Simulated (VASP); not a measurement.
# NaHg2 (P6/mmm) in VASP: single point with r2SCAN

Aim: the single point of NaHg2 with r2SCAN.

Program: VASP 6.6.1. These are calculated values, not measurements. Logs are shortened: lines on timing, memory, paths and dates and some standing lists are left out, and cuts for length are marked.

## Step 1: The cell of the first run

It takes space group P6/mmm (No. 191, hexagonal). Conventional cell: a = 5.004 Å, b = 5.004 Å, c = 3.215 Å, α = 90.00°, β = 90.00°, γ = 120.00°. Hg (site symmetry -6m2) has 5 Hg at 2.89 to 3.21 Å and 6 Na at 3.31 Å within 3.8 Å. Na (site symmetry 6/mmm) has 2 Na at 3.21 Å and 12 Hg at 3.31 Å within 4.2 Å.

## Step 2: Single point, r2SCAN

POSCAR reads:

```
NaHg2
1.0
    5.0044493690      0.0000000000      0.0000000000
   -2.5022246845      4.3339802855      0.0000000000
    0.0000000000      0.0000000000      3.2146304400
Hg Na
2 1
Direct
    0.3333333333      0.6666666667      0.5000000000
    0.6666666667      0.3333333333      0.5000000000
    0.0000000000      0.0000000000      0.0000000000
```

INCAR.step1 reads:

```
ALGO     = Normal         # electronic algorithm
EDIFF    = 1E-5           # SCF threshold, eV
ENCUT    = 550            # plane-wave cutoff, eV
GGA      = PE             # functional
GGA_COMPAT= False        
ISMEAR   = -1             # smearing method
LASPH    = True           # aspherical terms in the spheres
LCHARG   = False          # write CHGCAR
LREAL    = False          # projectors in reciprocal space
LWAVE    = True           # write WAVECAR
NBANDS   = 22             # bands
NELM     = 120            # most SCF steps
PREC     = Accurate       # precision mode
SIGMA    = 0.05           # smearing width, eV
```

INCAR.step2 reads:

```
ALGO     = Normal         # electronic algorithm
EDIFF    = 1E-6           # SCF threshold, eV
ENCUT    = 550            # plane-wave cutoff, eV
GGA_COMPAT= False        
ISIF     = 2              # what is computed and relaxed
ISMEAR   = -1             # smearing method
ISTART   = 1            
LASPH    = True           # aspherical terms in the spheres
LCHARG   = False          # write CHGCAR
LMIXTAU  = True         
LREAL    = False          # projectors in reciprocal space
LWAVE    = False          # write WAVECAR
METAGGA  = R2SCAN         # meta-GGA
NBANDS   = 22             # bands
NELM     = 120            # most SCF steps
PREC     = Accurate       # precision mode
SIGMA    = 0.05           # smearing width, eV
```

KPOINTS reads:

```
k-points
0
Gamma
  6 6 8
```

Potentials or basis: VASP PAW PBE potentials, release 64 (Hg, Na_pv).

On the command line:

```sh
cat potpaw_PBE.64/Hg/POTCAR potpaw_PBE.64/Na_pv/POTCAR > POTCAR
cp INCAR.step1 INCAR
mpirun -np 1 vasp_std > vasp.out
cp INCAR.step2 INCAR
mpirun -np 1 vasp_std > vasp.out
```

OUTCAR:

```text
EDIFF = 1E-6
   ENCUT = 550
   ISIF = 2
   ISMEAR = -1
   ISTART = 1
   LASPH = True
   LREAL = False
   METAGGA = R2SCAN
   NELM = 120
   PREC = Accurate

 ion  position               nearest neighbor table
   1  0.333  0.667  0.500-   2 2.89   2 2.89   2 2.89   3 3.31   3 3.31   3 3.31   3 3.31   3 3.31
                             3 3.31
   2  0.667  0.333  0.500-   1 2.89   1 2.89   1 2.89   3 3.31   3 3.31   3 3.31   3 3.31   3 3.31
                             3 3.31
   3  0.000  0.000  0.000-   1 3.31   2 3.31   1 3.31   2 3.31   1 3.31   1 3.31   2 3.31   2 3.31
                             2 3.31   2 3.31   1 3.31   1 3.31

  LATTYP: Found a hexagonal cell.
 ALAT       =     5.0044493690
 C/A-ratio  =     0.6423544736

  Lattice vectors:

 A1 = (   5.0044493690,   0.0000000000,   0.0000000000)
 A2 = (  -2.5022246845,   4.3339802855,   0.0000000000)
 A3 = (   0.0000000000,   0.0000000000,   3.2146304400)

Analysis of symmetry for initial positions (statically):
=====================================================================
 Subroutine PRICEL returns:
 Original cell was already a primitive cell.

 Routine SETGRP: Setting up the symmetry group for a
 hexagonal supercell.

 Subroutine GETGRP returns: Found 24 space group operations
 (whereof 24 operations were pure point group operations)
 out of a pool of 24 trial point group operations.

The static configuration has the point symmetry D_6h.

Analysis of symmetry for dynamics (positions and initial velocities):
=====================================================================
 Subroutine PRICEL returns:
 Original cell was already a primitive cell.

 Routine SETGRP: Setting up the symmetry group for a
 hexagonal supercell.

 Subroutine GETGRP returns: Found 24 space group operations
 (whereof 24 operations were pure point group operations)
 out of a pool of 24 trial point group operations.

The dynamic configuration has the point symmetry D_6h.

 Subroutine INISYM returns: Found 24 space group operations
 (whereof 24 operations are pure point group operations),
 and found     1 'primitive' translations

----------------------------------------------------------------------------------------

                                     Primitive cell

  volume of cell :      69.7227

  direct lattice vectors                    reciprocal lattice vectors
[... 87 lines left out ...]
   ENCUT  =  550.0 eV  40.42 Ry    6.36 a.u.   9.57  9.57  6.15*2*pi/ulx,y,z
   NELM   =    120;   NELMIN=  2; NELMDL=  0     # of ELM steps
   EDIFF  = 0.1E-05   stopping-criterion for ELM
   LREAL  =      F    real-space projection
   EDIFFG = 0.1E-04   stopping-criterion for IOM
   NSW    =      0    number of steps for IOM
   IBRION =     -1    ionic relax: 0-MD 1-quasi-New 2-CG
   NFREE  =      0    steps in history (QN), initial steepest desc. (CG)
   ISIF   =      2    stress and relaxation
   ISYM   =      2    0-nonsym 1-usesym 2-fastsym
   POTIM  = 0.5000    time-step for ionic-motion
   TEBEG  =    0.0;   TEEND  =   0.0 temperature during run
   PSTRESS=    0.0 pullay stress
   NELECT =      31.0000    total number of electrons
   NUPDOWN=      -1.0000    fix difference up-down
   EMIN   =  10.00;   EMAX   =-10.00  energy-range for DOS
   EFERMI =   0.00;   METHOD = LEGACY
   ISMEAR =    -1;   SIGMA  =   0.05  broadening in eV -4-tet -1-fermi 0-gaus
   EFERMI_NEDOS =   21; number of points for ismear=-14 and -15
   IALGO  =     38    algorithm
   IMIX   =      4    mixing-type and parameters
     AMIX     =   0.40;   BMIX     =  1.00
     AMIX_MAG =   1.60;   BMIX_MAG =  1.00
  volume/ion in A,a.u.               =      23.24       156.84
  Fermi-wavevector in a.u.,A,eV,Ry     =   1.249503  2.361218 21.242201  1.561258
  Thomas-Fermi vector in A             =   2.383541
   LORBIT       =      0    0 simple, 1 ext, 2 COOP (PROOUT), +10 PAW based schemes
   METAGGA = R2SCAN    functional components
   LHFCALC =     F    Hartree Fock is set to
   AEXX    =    0.0000 exact exchange contribution
   IVDW    =     0    specifies the selected vdW correction
   LEPSILON=     F    determine dielectric tensor
   LRPA    =     F    only Hartree local field effects (RPA)
 non-spin polarized calculation
  energy-cutoff  :      550.00
  volume of cell :       69.72
 maximum number of plane-waves:      2088
 NGX is ok and might be reduce to    40
   NGX = 19   NGY = 19   NGZ = 13

 number of electron      31.0000008 magnetization

 Free energy of the ion-electron system (eV)
  ---------------------------------------------------
  ext. energy  EPLUGINS =         0.00000000
  ---------------------------------------------------
  free energy    TOTEN  =      -103.07385070 eV

  energy without entropy =     -103.06894847  energy(sigma->0) =     -103.07139959

 E-fermi :   2.6321     XC(G=0): -10.5097

 val. band max:        2.6315251563   @ k =   0.3333   0.3333   0.5000
 cond. band min:       2.6597446217   @ k =   0.0000   0.0000   0.1250
 fundamental gap:      0.0282194654
 Fermi energy:         2.6320592292

 k-point     1 :       0.0000    0.0000    0.0000
  band No.  band energies     occupation
      1     -23.1412      2.00000
      2     -23.1408      2.00000
      3     -23.1408      2.00000
      4      -6.2601      2.00000
      5      -5.8353      2.00000
      6      -5.3129      2.00000
[... 589 lines left out ...]
     21      10.9226      0.00000
     22      10.9688      0.00000

 [... further k-points ...]

------------------------ aborting loop because EDIFF is reached ----------------------------------------

  FORCE on cell =-STRESS in cart. coord.  units (eV):
  Direction    XX          YY          ZZ          XY          YZ          ZX
  --------------------------------------------------------------------------------------
  -------------------------------------------------------------------------------------
  Total        0.7109540      0.7109540      0.4819819      0.0000000     -0.0000000      0.0000000
  in kB       16.3372066     16.3372066     11.0755931      0.0000000     -0.0000000      0.0000000
  external PRESSURE =      14.5833355 kB  Pullay stress =       0.0000000 kB

 VOLUME and BASIS-vectors are now :
 -----------------------------------------------------------------------------
  energy-cutoff  :      550.00
  volume of cell :       69.72
      direct lattice vectors                 reciprocal lattice vectors
     5.004449369  0.000000000  0.000000000     0.199822183  0.115367391  0.000000000
    -2.502224684  4.333980286  0.000000000     0.000000000  0.230734783  0.000000000
     0.000000000  0.000000000  3.214630440     0.000000000  0.000000000  0.311077749

 POSITION                                       TOTAL-FORCE (eV/Angst)
 -----------------------------------------------------------------------------------
     -0.00000      2.88932      1.60732        -0.000000     -0.000000      0.000000
      2.50222      1.44466      1.60732         0.000000      0.000000      0.000000
      0.00000      0.00000      0.00000        -0.000000     -0.000000      0.000000
 -----------------------------------------------------------------------------------
    total drift:                                0.000000     -0.000000      0.000000

  FREE ENERGIE OF THE ION-ELECTRON SYSTEM (eV)
  ---------------------------------------------------
  free  energy   TOTEN  =      -103.0738506993 eV

  energy  without entropy=     -103.0689484712  energy(sigma->0) =     -103.07139959
```

OSZICAR.step1:

```text
N       E                     dE             d eps       ncg     rms          rms(c)
DAV:   1     0.284721487209E+03    0.28472E+03   -0.15637E+04  1548   0.151E+03
DAV:   2     0.925647337789E+01   -0.27547E+03   -0.25851E+03  1582   0.424E+02
DAV:   3    -0.240397237310E+01   -0.11660E+02   -0.11526E+02  1850   0.928E+01
DAV:   4    -0.251446874385E+01   -0.11050E+00   -0.11048E+00  1672   0.871E+00
DAV:   5    -0.251569911033E+01   -0.12304E-02   -0.12304E-02  1816   0.879E-01    0.445E+00
DAV:   6    -0.233275341723E+01    0.18295E+00   -0.45861E-01  1792   0.635E+00    0.354E+00
DAV:   7    -0.232190382730E+01    0.10850E-01   -0.40678E-02  1692   0.143E+00    0.200E+00
DAV:   8    -0.232045017786E+01    0.14536E-02   -0.42121E-03  1684   0.653E-01    0.109E-01
DAV:   9    -0.232046224264E+01   -0.12065E-04   -0.22444E-04  1810   0.146E-01    0.293E-02
DAV:  10    -0.232050291135E+01   -0.40669E-04   -0.56063E-05  1678   0.636E-02    0.140E-02
DAV:  11    -0.232050192348E+01    0.98787E-06   -0.43386E-07   884   0.452E-03
   1 F= -.23205019E+01 E0= -.23178972E+01  d E =-.520949E-02
```

Run time: 2.7 min. Hardware: 1 thread of Intel Xeon Platinum 8259CL at 2.50GHz (Skylake/Cascade Lake), shared host; peak memory 0.24 GiB.

Results:

```yaml
Free_energy: -103.0739 eV
Pressure: 1.5 GPa
Band_gap_on_the_k_mesh: zero (an odd number of electrons rules out a gap without spin polarisation)
```

Levels at points of the mesh, in eV from the Fermi level:
| k point | band 13 | band 14 | band 15 | band 16 | band 17 | band 18 | band 19 | band 20 |
| --- | --- | --- | --- | --- | --- | --- | --- | --- |
| (0.00, 0.00, 0.00) | -6.91 | -6.91 | -0.13 | 1.16 | 1.16 | 3.91 | 3.91 | 4.51 |
| (0.50, 0.00, 0.00) | -6.83 | -5.84 | -5.41 | -0.79 | 1.22 | 8.05 | 8.63 | 8.88 |
| (0.00, 0.00, 0.50) | -6.37 | -4.32 | -2.30 | 3.03 | 4.11 | 4.11 | 4.24 | 6.52 |
| (0.50, 0.00, 0.50) | -6.49 | -3.18 | -2.33 | -0.45 | 1.20 | 1.74 | 4.02 | 5.95 |

Caveat: the PAW data sets were made with another functional, which shifts forces and pressure a little; spin-orbit coupling is left out, which moves the levels of the heavy elements.

The gap in the log of VASP goes by the Fermi energy; the results here count the filled bands.